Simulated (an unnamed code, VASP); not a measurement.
# Cross-check of PrIO between VASP and the unnamed code, part 2 of 2

One calculation is typed for both programs; each brings its own data sets. How far apart do they land? Of the first pair: The structure shown is the start of the unnamed-code relaxation below; VASP solves that cell, so the two are compared at the walk's first step.

VASP 6.6.1 and the unnamed code.

So far: The starting structure; the unnamed code: relaxation, PBEsol with D3(BJ); VASP: single point, PBEsol with D3(BJ), start cell, pair 1.

## 3. VASP: single point, PBEsol with D3(BJ), start cell, pair 1 (continued)

Level of this step: PBEsol with D3(BJ), no spin polarisation; plane waves and PAW (I, Pr, O) (VASP).

Numbers of over 12 decimals in the logs are rounded to 6 here.

OUTCAR, selected parts (step 3):

```text
ion  position               nearest neighbor table
   1  0.000  0.500  0.423-   3 3.41   3 3.41   3 3.41   3 3.41
   2  0.500  0.000  0.577-   4 3.41   4 3.41   4 3.41   4 3.41
   3  0.500  0.000  0.469-   5 2.37   6 2.37   5 2.37   6 2.37   1 3.41   1 3.41   1 3.41   1 3.41

  LATTYP: Found a simple tetragonal cell.
 ALAT       =     4.0860000000
 C/A-ratio  =     9.5937347039

 Subroutine GETGRP returns: Found 16 space group operations
 (whereof  8 operations were pure point group operations)

The static configuration has the point symmetry D_2d.
 The point group associated with its full space group is D_4h.

 Found     10 irreducible k-points:

   k-points           NKPTS =     10   k-points in BZ     NKDIM =     10   number of bands    NBANDS=     32

   dimension x,y,z NGX =    30 NGY =   30 NGZ =  294
   dimension x,y,z NGXF=    60 NGYF=   60 NGZF=  588

   ENCUT  =  520.0 eV  38.22 Ry    6.18 a.u.   7.60  7.60 72.89*2*pi/ulx,y,z

   NELECT =      52.0000    total number of electrons

 k-points in reciprocal lattice and weights: Automatic mesh
   0.00000000  0.00000000  0.00000000       0.028
   0.16666667  0.00000000  0.00000000       0.111
   0.33333333  0.00000000  0.00000000       0.111
   0.50000000  0.00000000  0.00000000       0.056
   0.16666667  0.16666667  0.00000000       0.111
   0.33333333  0.16666667  0.00000000       0.222
   0.50000000  0.16666667  0.00000000       0.111
   0.33333333  0.33333333  0.00000000       0.111
   0.50000000  0.33333333  0.00000000       0.111
   0.50000000  0.50000000  0.00000000       0.028

 dipolmoment           0.000000      0.000000      0.000000 electrons x Angstroem

 average (electrostatic) potential at core
       1 -98.3340       2 -98.3340       3 -82.1931       4 -82.1931       5 -77.7743
       6 -77.7743

 E-fermi :  -1.8336

 k-point     1 :       0.0000    0.0000    0.0000
  band No.  band energies     occupation
    ...
     23      -4.1972      2.00000
     24      -4.1972      2.00000
     25      -1.9585      1.99613
     26      -1.9144      1.96535
     27      -1.9045      1.94394
     28      -1.7594      0.04786
     29      -1.7594      0.04778
     30      -1.7167      0.00577
     31      -1.6992      0.00241
     32      -1.6890      0.00145

 k-point     2 :       0.1667    0.0000    0.0000
  band No.  band energies     occupation
    ...
     23      -4.4544      2.00000
     24      -4.2104      2.00000
     25      -1.9029      1.93937
     26      -1.8672      1.68590
     27      -1.8445      1.26713
     28      -1.7794      0.12492
     29      -1.7494      0.02925
     30      -1.7468      0.02578
     31      -1.7241      0.00836
     32      -1.7063      0.00344

 k-point     3 :       0.3333    0.0000    0.0000
  band No.  band energies     occupation
    ...
     22      -4.7869      2.00000
     23      -4.4558      2.00000
     24      -4.2672      2.00000
     25      -1.8794      1.81575
     26      -1.8295      0.89872
     27      -1.7864      0.17274
     28      -1.7851      0.16294
     29      -1.7823      0.14315
     30      -1.7448      0.02336
     31      -1.7438      0.02222
    ...

 Edisp (eV)   -1.29931

  Total      -7.01140    -7.01140    -3.94915     0.00000     0.00000     0.00000
  in kB     -17.16456   -17.16456    -9.66789     0.00000     0.00000     0.00000
  external pressure =      -14.67 kB  Pullay stress =        0.00 kB

  energy-cutoff  :      520.00
  volume of cell :      654.46
      direct lattice vectors                 reciprocal lattice vectors
     4.086000000  0.000000000  0.000000000     0.244738130  0.000000000  0.000000000
     0.000000000  4.086000000  0.000000000     0.000000000  0.244738130  0.000000000
     0.000000000  0.000000000 39.200000000     0.000000000  0.000000000  0.025510204

 POSITION                                       TOTAL-FORCE (eV/Angst)
 -----------------------------------------------------------------------------------
      0.00000      2.04300     16.59486         0.000000     -0.000000      0.139895
      2.04300      0.00000     22.60514         0.000000     -0.000000     -0.139895
      2.04300      0.00000     18.39978         0.000000     -0.000000      1.260567
      0.00000      2.04300     20.80022         0.000000     -0.000000     -1.260567
      2.04300      2.04300     19.60000         0.000000      0.000000      0.000000
      0.00000      0.00000     19.60000         0.000000     -0.000000      0.000000
 -----------------------------------------------------------------------------------
    total drift:                                0.000000      0.000000     -0.000000

  FREE ENERGIE OF THE ION-ELECTRON SYSTEM (eV)
  ---------------------------------------------------
  free  energy   TOTEN  =       -41.8188507458 eV

  energy  without entropy=      -41.7219948078  energy(sigma->0) =      -41.77042278

 vacuum level on the upper side and lower side of the slab         2.359         2.359

 total charge
# of ion       s       p       d       f       tot
--------------------------------------------------
    1        1.501   2.806   0.011   0.000   4.318
    2        1.501   2.806   0.011   0.000   4.318
    3        1.942   5.354   0.446   2.117   9.858
    4        1.942   5.354   0.446   2.117   9.858
    5        1.563   3.415   0.000   0.000   4.977
    6        1.563   3.415   0.000   0.000   4.977
--------------------------------------------------
tot         10.010  23.150   0.913   4.235  38.307

[... 3 further parts left out ...]
```

This run has no spin polarisation, so a moment on Pr, if there is one, isn't seen. Without U or exact exchange, f electrons of an open shell come out too delocalised.

## 4. Side by side

Known differences besides the potentials themselves: the unnamed code cuts the interaction across the vacuum, VASP repeats the sheet with a dipole correction (LDIPOL); the data sets hold 72 valence electrons in the unnamed code (on its default PAW (the set named soft_2) files) and 52 in VASP; the cutoff is 420 eV in the unnamed code and 520 eV in VASP; the unnamed code makes its cores anew for this functional, VASP keeps those of its PBE data sets. Total energies have different zeros and are not compared.

Forces (eV/Å; atoms numbered as in POSCAR):

| atom | unnamed code x, y, z | VASP x, y, z |
| --- | --- | --- |
| I1 | 0.000, 0.000, 0.144 | 0.000, 0.000, 0.140 |
| I2 | 0.000, 0.000, -0.144 | 0.000, 0.000, -0.140 |
| Pr3 | 0.000, 0.000, 1.276 | 0.000, 0.000, 1.261 |
| Pr4 | 0.000, 0.000, -1.276 | 0.000, 0.000, -1.261 |
| O5 | 0.000, 0.000, 0.000 | 0.000, 0.000, 0.000 |
| O6 | 0.000, 0.000, 0.000 | 0.000, 0.000, 0.000 |

The forces differ by 5.4 meV/Å r.m.s., which is 1.3 % of the r.m.s. force of 0.423 eV/Å (both taken over all components). Where the cell holds vacuum, a pressure given here is an average over it and none of the material.

## 5. The unnamed code: relaxation, PBEsol with D3(BJ)

This run makes the geometry at which the two programs are then compared.

The structure compared here is the end of the unnamed-code relaxation.

This is the run of step 2 again, met here at its other cell.

## 6. VASP: single point, PBEsol with D3(BJ), relaxed cell, pair 2

The same cell, functional, mesh and smearing now go to VASP, with its own data sets.

Contents of INCAR:

```
SYSTEM = PrIO
PREC = Accurate
ENCUT = 520
EDIFF = 1E-06
NELM = 200
ISMEAR = -1
SIGMA = 0.02
LREAL = .FALSE.
ALGO = Normal
GGA = PS
IVDW = 12
NBANDS = 32
LASPH = .TRUE.
LORBIT = 11
LWAVE = .FALSE.
LCHARG = .FALSE.
ISIF = 2
LDIPOL = .TRUE.
IDIPOL = 3
DIPOL = 0.5 0.5 0.5
LVHAR = .TRUE.
GGA_COMPAT = .FALSE.
LMAXMIX = 6
NELMDL = -8
KPAR = 2
```

Contents of POSCAR:

```
PrIO
1.0
    3.9246255741      0.0000000000      0.0000000000
    0.0000000000      3.9246255741      0.0000000000
    0.0000000000      0.0000000000     39.2000000000
I Pr O
2 2 2
Direct
    0.0000000000      0.5000000000      0.4231996912
    0.5000000000      0.0000000000      0.5768003088
    0.5000000000      0.0000000000      0.4700718913
    0.0000000000      0.5000000000      0.5299281087
    0.5000000000      0.5000000000      0.5000000000
    0.0000000000      0.0000000000      0.5000000000
```

Contents of KPOINTS:

```
Automatic mesh
0
Gamma
6 6 1
0 0 0
```

PAW data sets: I, Pr and O (PBE family, release 64).

Command:

```bash
> mpirun -np 2 vasp_std
```

Output:

```text
[banner, memory and clock lines left out]
running    2 mpi-ranks, on    1 nodes
[...]
[... a notice as in an earlier step ...]

 LDA part: xc-table for (Slater+PW92), standard interpolation
 POSCAR, INCAR and KPOINTS ok, starting setup
[...]
entering main loop
       N       E                     dE             d eps       ncg     rms          rms(c)
DAV:   1     0.879562338855E+03    0.87956E+03   -0.16392E+04   656   0.150E+03
DAV:   2     0.278515367225E+03   -0.60105E+03   -0.56652E+03   864   0.376E+02
DAV:   3     0.275550250933E+02   -0.25096E+03   -0.24130E+03  1272   0.301E+02
DAV:   4    -0.439221634356E+02   -0.71477E+02   -0.70814E+02  1248   0.186E+02
[...]
DAV:  40    -0.407211293264E+02   -0.30447E-05   -0.13757E-05   560   0.147E-02    0.102E-03
DAV:  41    -0.407211306384E+02   -0.13120E-05   -0.99148E-06   560   0.129E-02    0.602E-04
DAV:  42    -0.407211315361E+02   -0.89775E-06   -0.73317E-06   560   0.128E-02
   1 F= -.42139020E+02 E0= -.42099665E+02  d E =-.787110E-01
```

Parts of OUTCAR (step 6):

```text
 Edisp (eV)   -1.41789

  Total       0.04251     0.04251    -0.00008     0.00000     0.00000     0.00000
  in kB       0.11281     0.11281    -0.00020     0.00000     0.00000     0.00000
  external pressure =        0.08 kB  Pullay stress =        0.00 kB

 POSITION                                       TOTAL-FORCE (eV/Angst)
 -----------------------------------------------------------------------------------
      0.00000      1.96231     16.58943        -0.000000     -0.000000     -0.005671
      1.96231      0.00000     22.61057         0.000000     -0.000000      0.005671
      1.96231      0.00000     18.42682         0.000000     -0.000000     -0.014669
      0.00000      1.96231     20.77318        -0.000000      0.000000      0.014669
      1.96231      1.96231     19.60000        -0.000000      0.000000      0.000000
      0.00000      0.00000     19.60000         0.000000     -0.000000      0.000000
 -----------------------------------------------------------------------------------
    total drift:                                0.000000      0.000000      0.000000

  FREE ENERGIE OF THE ION-ELECTRON SYSTEM (eV)
  ---------------------------------------------------
  free  energy   TOTEN  =       -42.1390204571 eV

  energy  without entropy=      -42.0603094077  energy(sigma->0) =      -42.09966493

[... 1 part as in an earlier step ...]

[... 2 further parts left out ...]
[key lines of the parts left out:]
E-fermi :  -1.4798
```

## 7. Differences

What differs besides the data sets and the points named for the pairs above, as far as they apply: the data sets hold 72 valence electrons in the unnamed code (on its default PAW (the set named soft_2) files) and 52 in VASP. Total energies have different zeros and are not compared.

The largest component of a force difference here is 15 meV/Å. Where the cell holds vacuum, a pressure given here is an average over it and none of the material.

## 8. Outcome

| Item | Value |
| --- | --- |
| r.m.s. force difference (single point, PBEsol with D3(BJ), start cell, pair 1) | 1.3 % of the r.m.s. force |
| r.m.s. force difference (single point, PBEsol with D3(BJ), relaxed cell, pair 2) | 5.3 meV/Å |

**Reading.** The r.m.s. force difference is 5.3 meV/Å (single point, PBEsol with D3(BJ), relaxed cell, pair 2), within the 12 meV/Å picked in this series as the mark of a large difference. The data sets hold unlike numbers of valence electrons (72 in the unnamed code and 52 in VASP), so part of the differences may come from the potentials. How closely two codes agree says nothing of how well the functional describes the real material.

[Lines on the potential files, build, host, timing and source positions are cut from VASP's logs without a mark.]

[Logs are printed without paths, hosts, clocks, repeated set-up lines and the standing remarks that a program may print on its own settings, such as how far it seeks lower states.]

[Hosts, paths, dates, database ids (printed as entryN), source tags and the programs' standing remarks are cut or masked in the printed files.]

[VASP runs that did not converge can be left out without a line of their own.]
